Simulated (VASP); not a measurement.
# TlS (Pm-3m) in VASP: notebook, part 2 of 2

VASP 6.6.1. Earlier steps stand in the parts before.

**5. Single point, r2SCAN**

This run uses another cell than the first one, of 23.24 Å³/atom.

File POSCAR:

```
TlS
1.0
    3.5956350000      0.0000000000      0.0000000000
    0.0000000000      3.5956350000      0.0000000000
    0.0000000000      0.0000000000      3.5956350000
Tl S
1 1
Direct
    0.5000000000      0.5000000000      0.5000000000
    0.0000000000      0.0000000000      0.0000000000
```

File INCAR.step1:

```
SYSTEM = TlS
ALGO = Normal
EDIFF = 1E-4
ENCUT = 520
GGA = PE
ISMEAR = 0
LASPH = .True.
LCHARG = .False.
LREAL = .False.
LWAVE = .True.
NBANDS = 16
NELM = 80
PREC = Accurate
SIGMA = 0.1
```

File INCAR.step2:

```
SYSTEM = TlS
ALGO = Normal
EDIFF = 1E-6
ENCUT = 520
ISIF = 2
ISMEAR = 0
ISTART = 1
LASPH = .True.
LCHARG = .False.
LMIXTAU = .True.
LREAL = .False.
LWAVE = .False.
METAGGA = R2SCAN
NBANDS = 16
NELM = 80
PREC = Accurate
SIGMA = 0.1
```

File KPOINTS:

```
k-points
0
Gamma
  7 7 7
  0 0 0
```

Potentials or basis: VASP PAW PBE potentials, release 64 (Tl_d, S).

The run is started by

```sh
$ cat potpaw_PBE.64/Tl_d/POTCAR potpaw_PBE.64/S/POTCAR > POTCAR
$ cp INCAR.step1 INCAR
$ mpirun -np 1 vasp_std > vasp.out
$ cp INCAR.step2 INCAR
$ mpirun -np 1 vasp_std > vasp.out
```

OUTCAR:

```text
SYSTEM = TlS
   EDIFF = 1E-6
   ENCUT = 520
   ISIF = 2
   ISMEAR = 0
   ISTART = 1
   LASPH = .True.
   LREAL = .False.
   METAGGA = R2SCAN
   NELM = 80
   PREC = Accurate

 ion  position               nearest neighbor table
   1  0.500  0.500  0.500-   2 3.11   2 3.11   2 3.11   2 3.11   2 3.11   2 3.11   2 3.11   2 3.11

   2  0.000  0.000  0.000-   1 3.11   1 3.11   1 3.11   1 3.11   1 3.11   1 3.11   1 3.11   1 3.11

  LATTYP: Found a simple cubic cell.
 ALAT       =     3.5956350000

  Lattice vectors:

 A1 = (   3.5956350000,   0.0000000000,   0.0000000000)
 A2 = (   0.0000000000,   3.5956350000,   0.0000000000)
 A3 = (   0.0000000000,   0.0000000000,   3.5956350000)

Analysis of symmetry for initial positions (statically):
=====================================================================
 Subroutine PRICEL returns:
 Original cell was already a primitive cell.

 Routine SETGRP: Setting up the symmetry group for a
 simple cubic supercell.

 Subroutine GETGRP returns: Found 48 space group operations
 (whereof 48 operations were pure point group operations)
 out of a pool of 48 trial point group operations.

The static configuration has the point symmetry O_h .

Analysis of symmetry for dynamics (positions and initial velocities):
=====================================================================
 Subroutine PRICEL returns:
 Original cell was already a primitive cell.

 Routine SETGRP: Setting up the symmetry group for a
 simple cubic supercell.

 Subroutine GETGRP returns: Found 48 space group operations
 (whereof 48 operations were pure point group operations)
 out of a pool of 48 trial point group operations.

The dynamic configuration has the point symmetry O_h .

 Subroutine INISYM returns: Found 48 space group operations
 (whereof 48 operations are pure point group operations),
 and found     1 'primitive' translations

----------------------------------------------------------------------------------------

[... 108 lines left out ...]
  volume/ion in A,a.u.               =      23.24       156.85
  Fermi-wavevector in a.u.,A,eV,Ry     =   1.214928  2.295880 20.082870  1.476049
  Thomas-Fermi vector in A             =   2.350331
   LORBIT       =      0    0 simple, 1 ext, 2 COOP (PROOUT), +10 PAW based schemes
   METAGGA = R2SCAN    functional components
   LHFCALC =     F    Hartree Fock is set to
   AEXX    =    0.0000 exact exchange contribution
   IVDW    =     0    specifies the selected vdW correction
   LEPSILON=     F    determine dielectric tensor
   LRPA    =     F    only Hartree local field effects (RPA)
 non-spin polarized calculation
 Gauss-broadening in eV      SIGMA  =   0.10
  energy-cutoff  :      520.00
  volume of cell :       46.49
 maximum number of plane-waves:      1273
 NGX is ok and might be reduce to    28
   NGX = 13   NGY = 13   NGZ = 13

 number of electron      18.9999995 magnetization

 Free energy of the ion-electron system (eV)
  ---------------------------------------------------
  ext. energy  EPLUGINS =         0.00000000
  ---------------------------------------------------
  free energy    TOTEN  =       -61.26758169 eV

  energy without entropy =      -61.26174128  energy(sigma->0) =      -61.26466148

 E-fermi :   5.1218     XC(G=0): -10.8140

 val. band max:        5.0803918111   @ k =   0.4286   0.4286   0.0000
 cond. band min:       5.2079850662   @ k =   0.2857   0.0000   0.0000
 fundamental gap:      0.1275932551
 Fermi energy:         5.1217649903

 k-point     1 :       0.0000    0.0000    0.0000
  band No.  band energies     occupation
      1      -8.0755      2.00000
      2      -6.0300      2.00000
      3      -6.0300      2.00000
      4      -5.6204      2.00000
      5      -5.6204      2.00000
      6      -5.6204      2.00000
[... 357 lines left out ...]
      3      -5.9614      2.00000
      4      -5.5855      2.00000
      5      -5.5134      2.00000
      6      -5.5134      2.00000
[... 8 lines left out ...]
     15      20.3271      0.00000
     16      20.3325      0.00000

------------------------ aborting loop because EDIFF is reached ----------------------------------------

  FORCE on cell =-STRESS in cart. coord.  units (eV):
  Direction    XX          YY          ZZ          XY          YZ          ZX
  --------------------------------------------------------------------------------------
  -------------------------------------------------------------------------------------
  Total       -0.3537381     -0.3537381     -0.3537381      0.0000000     -0.0000000      0.0000000
  in kB      -12.1917389    -12.1917389    -12.1917389      0.0000000     -0.0000000      0.0000000
  external PRESSURE =     -12.1917389 kB  Pullay stress =       0.0000000 kB

 VOLUME and BASIS-vectors are now :
 -----------------------------------------------------------------------------
  energy-cutoff  :      520.00
  volume of cell :       46.49
      direct lattice vectors                 reciprocal lattice vectors
     3.595635000  0.000000000  0.000000000     0.278114992  0.000000000  0.000000000
     0.000000000  3.595635000  0.000000000     0.000000000  0.278114992  0.000000000
     0.000000000  0.000000000  3.595635000     0.000000000  0.000000000  0.278114992

 POSITION                                       TOTAL-FORCE (eV/Angst)
 -----------------------------------------------------------------------------------
      1.79782      1.79782      1.79782         0.000000      0.000000      0.000000
      0.00000      0.00000      0.00000         0.000000      0.000000      0.000000
 -----------------------------------------------------------------------------------
    total drift:                                0.000000      0.000000      0.000000

  FREE ENERGIE OF THE ION-ELECTRON SYSTEM (eV)
  ---------------------------------------------------
  free  energy   TOTEN  =       -61.2675816855 eV

  energy  without entropy=      -61.2617412821  energy(sigma->0) =      -61.26466148
```

OSZICAR.step1:

```text
N       E                     dE             d eps       ncg     rms          rms(c)
DAV:   1     0.809268624966E+02    0.80927E+02   -0.91617E+03   640   0.103E+03
DAV:   2    -0.462430414891E+01   -0.85551E+02   -0.83329E+02   832   0.226E+02
DAV:   3    -0.659059971122E+01   -0.19663E+01   -0.19637E+01   752   0.300E+01
DAV:   4    -0.660019995992E+01   -0.96002E-02   -0.95994E-02   880   0.259E+00
DAV:   5    -0.660030667694E+01   -0.10672E-03   -0.10672E-03   768   0.259E-01    0.526E+00
DAV:   6    -0.627025371550E+01    0.33005E+00   -0.53961E-01   688   0.552E+00    0.397E+00
DAV:   7    -0.626310987118E+01    0.71438E-02   -0.76415E-02   760   0.172E+00    0.218E+00
DAV:   8    -0.626122809441E+01    0.18818E-02   -0.11123E-02   784   0.881E-01    0.226E-01
DAV:   9    -0.626087389619E+01    0.35420E-03   -0.11324E-03   792   0.304E-01    0.564E-02
DAV:  10    -0.626090729671E+01   -0.33401E-04   -0.14065E-04   640   0.809E-02
   1 F= -.62609073E+01 E0= -.62568642E+01  d E =-.808618E-02
```

Run time: 63 s. Hardware: 1 thread of Intel Xeon 8259CL, shared host; peak memory 0.17 GiB.

What came out:

| Property | Result |
| --- | --- |
| Free energy | -61.2676 eV |
| Pressure | -1.2 GPa |
| Band gap on the k mesh | zero (an odd number of electrons rules out a gap without spin polarisation) |

Levels at points of the mesh, in eV from the Fermi level:
```csv
k point,band 7,band 8,band 9,band 10,band 11,band 12
"(0.00, 0.00, 0.00)",-4.03,-1.12,-1.12,-1.12,7.36,7.36
```

Caveat: the PAW data sets were made with another functional, which shifts forces and pressure a little; spin-orbit coupling is left out, which moves the levels of the heavy elements.

**6. The runs side by side**

| cell | gap on the mesh (eV) | pressure (GPa) |
| --- | --- | --- |
| a = 3.522 Å, 2 atoms | none | 2.1 |
| a = 3.547 Å, 2 atoms | none | 0.9 |
| a = 3.572 Å, 2 atoms | none | -0.2 |
| a = 3.596 Å, 2 atoms | none | -1.2 |

Alike in all rows: task single point; level r2SCAN; potentials or basis VASP PAW PBE potentials, release 64 (Tl_d, S); no spin polarisation; k mesh 7 × 7 × 7; cutoff (eV) 520; smearing gaussian 0.1 eV.

Caveats: the PAW data sets were made with another functional, which shifts forces and pressure a little; spin-orbit coupling is left out, which moves the levels of the heavy elements.

Total energies depend on the potentials used, so only differences within one code and one set of settings carry meaning.
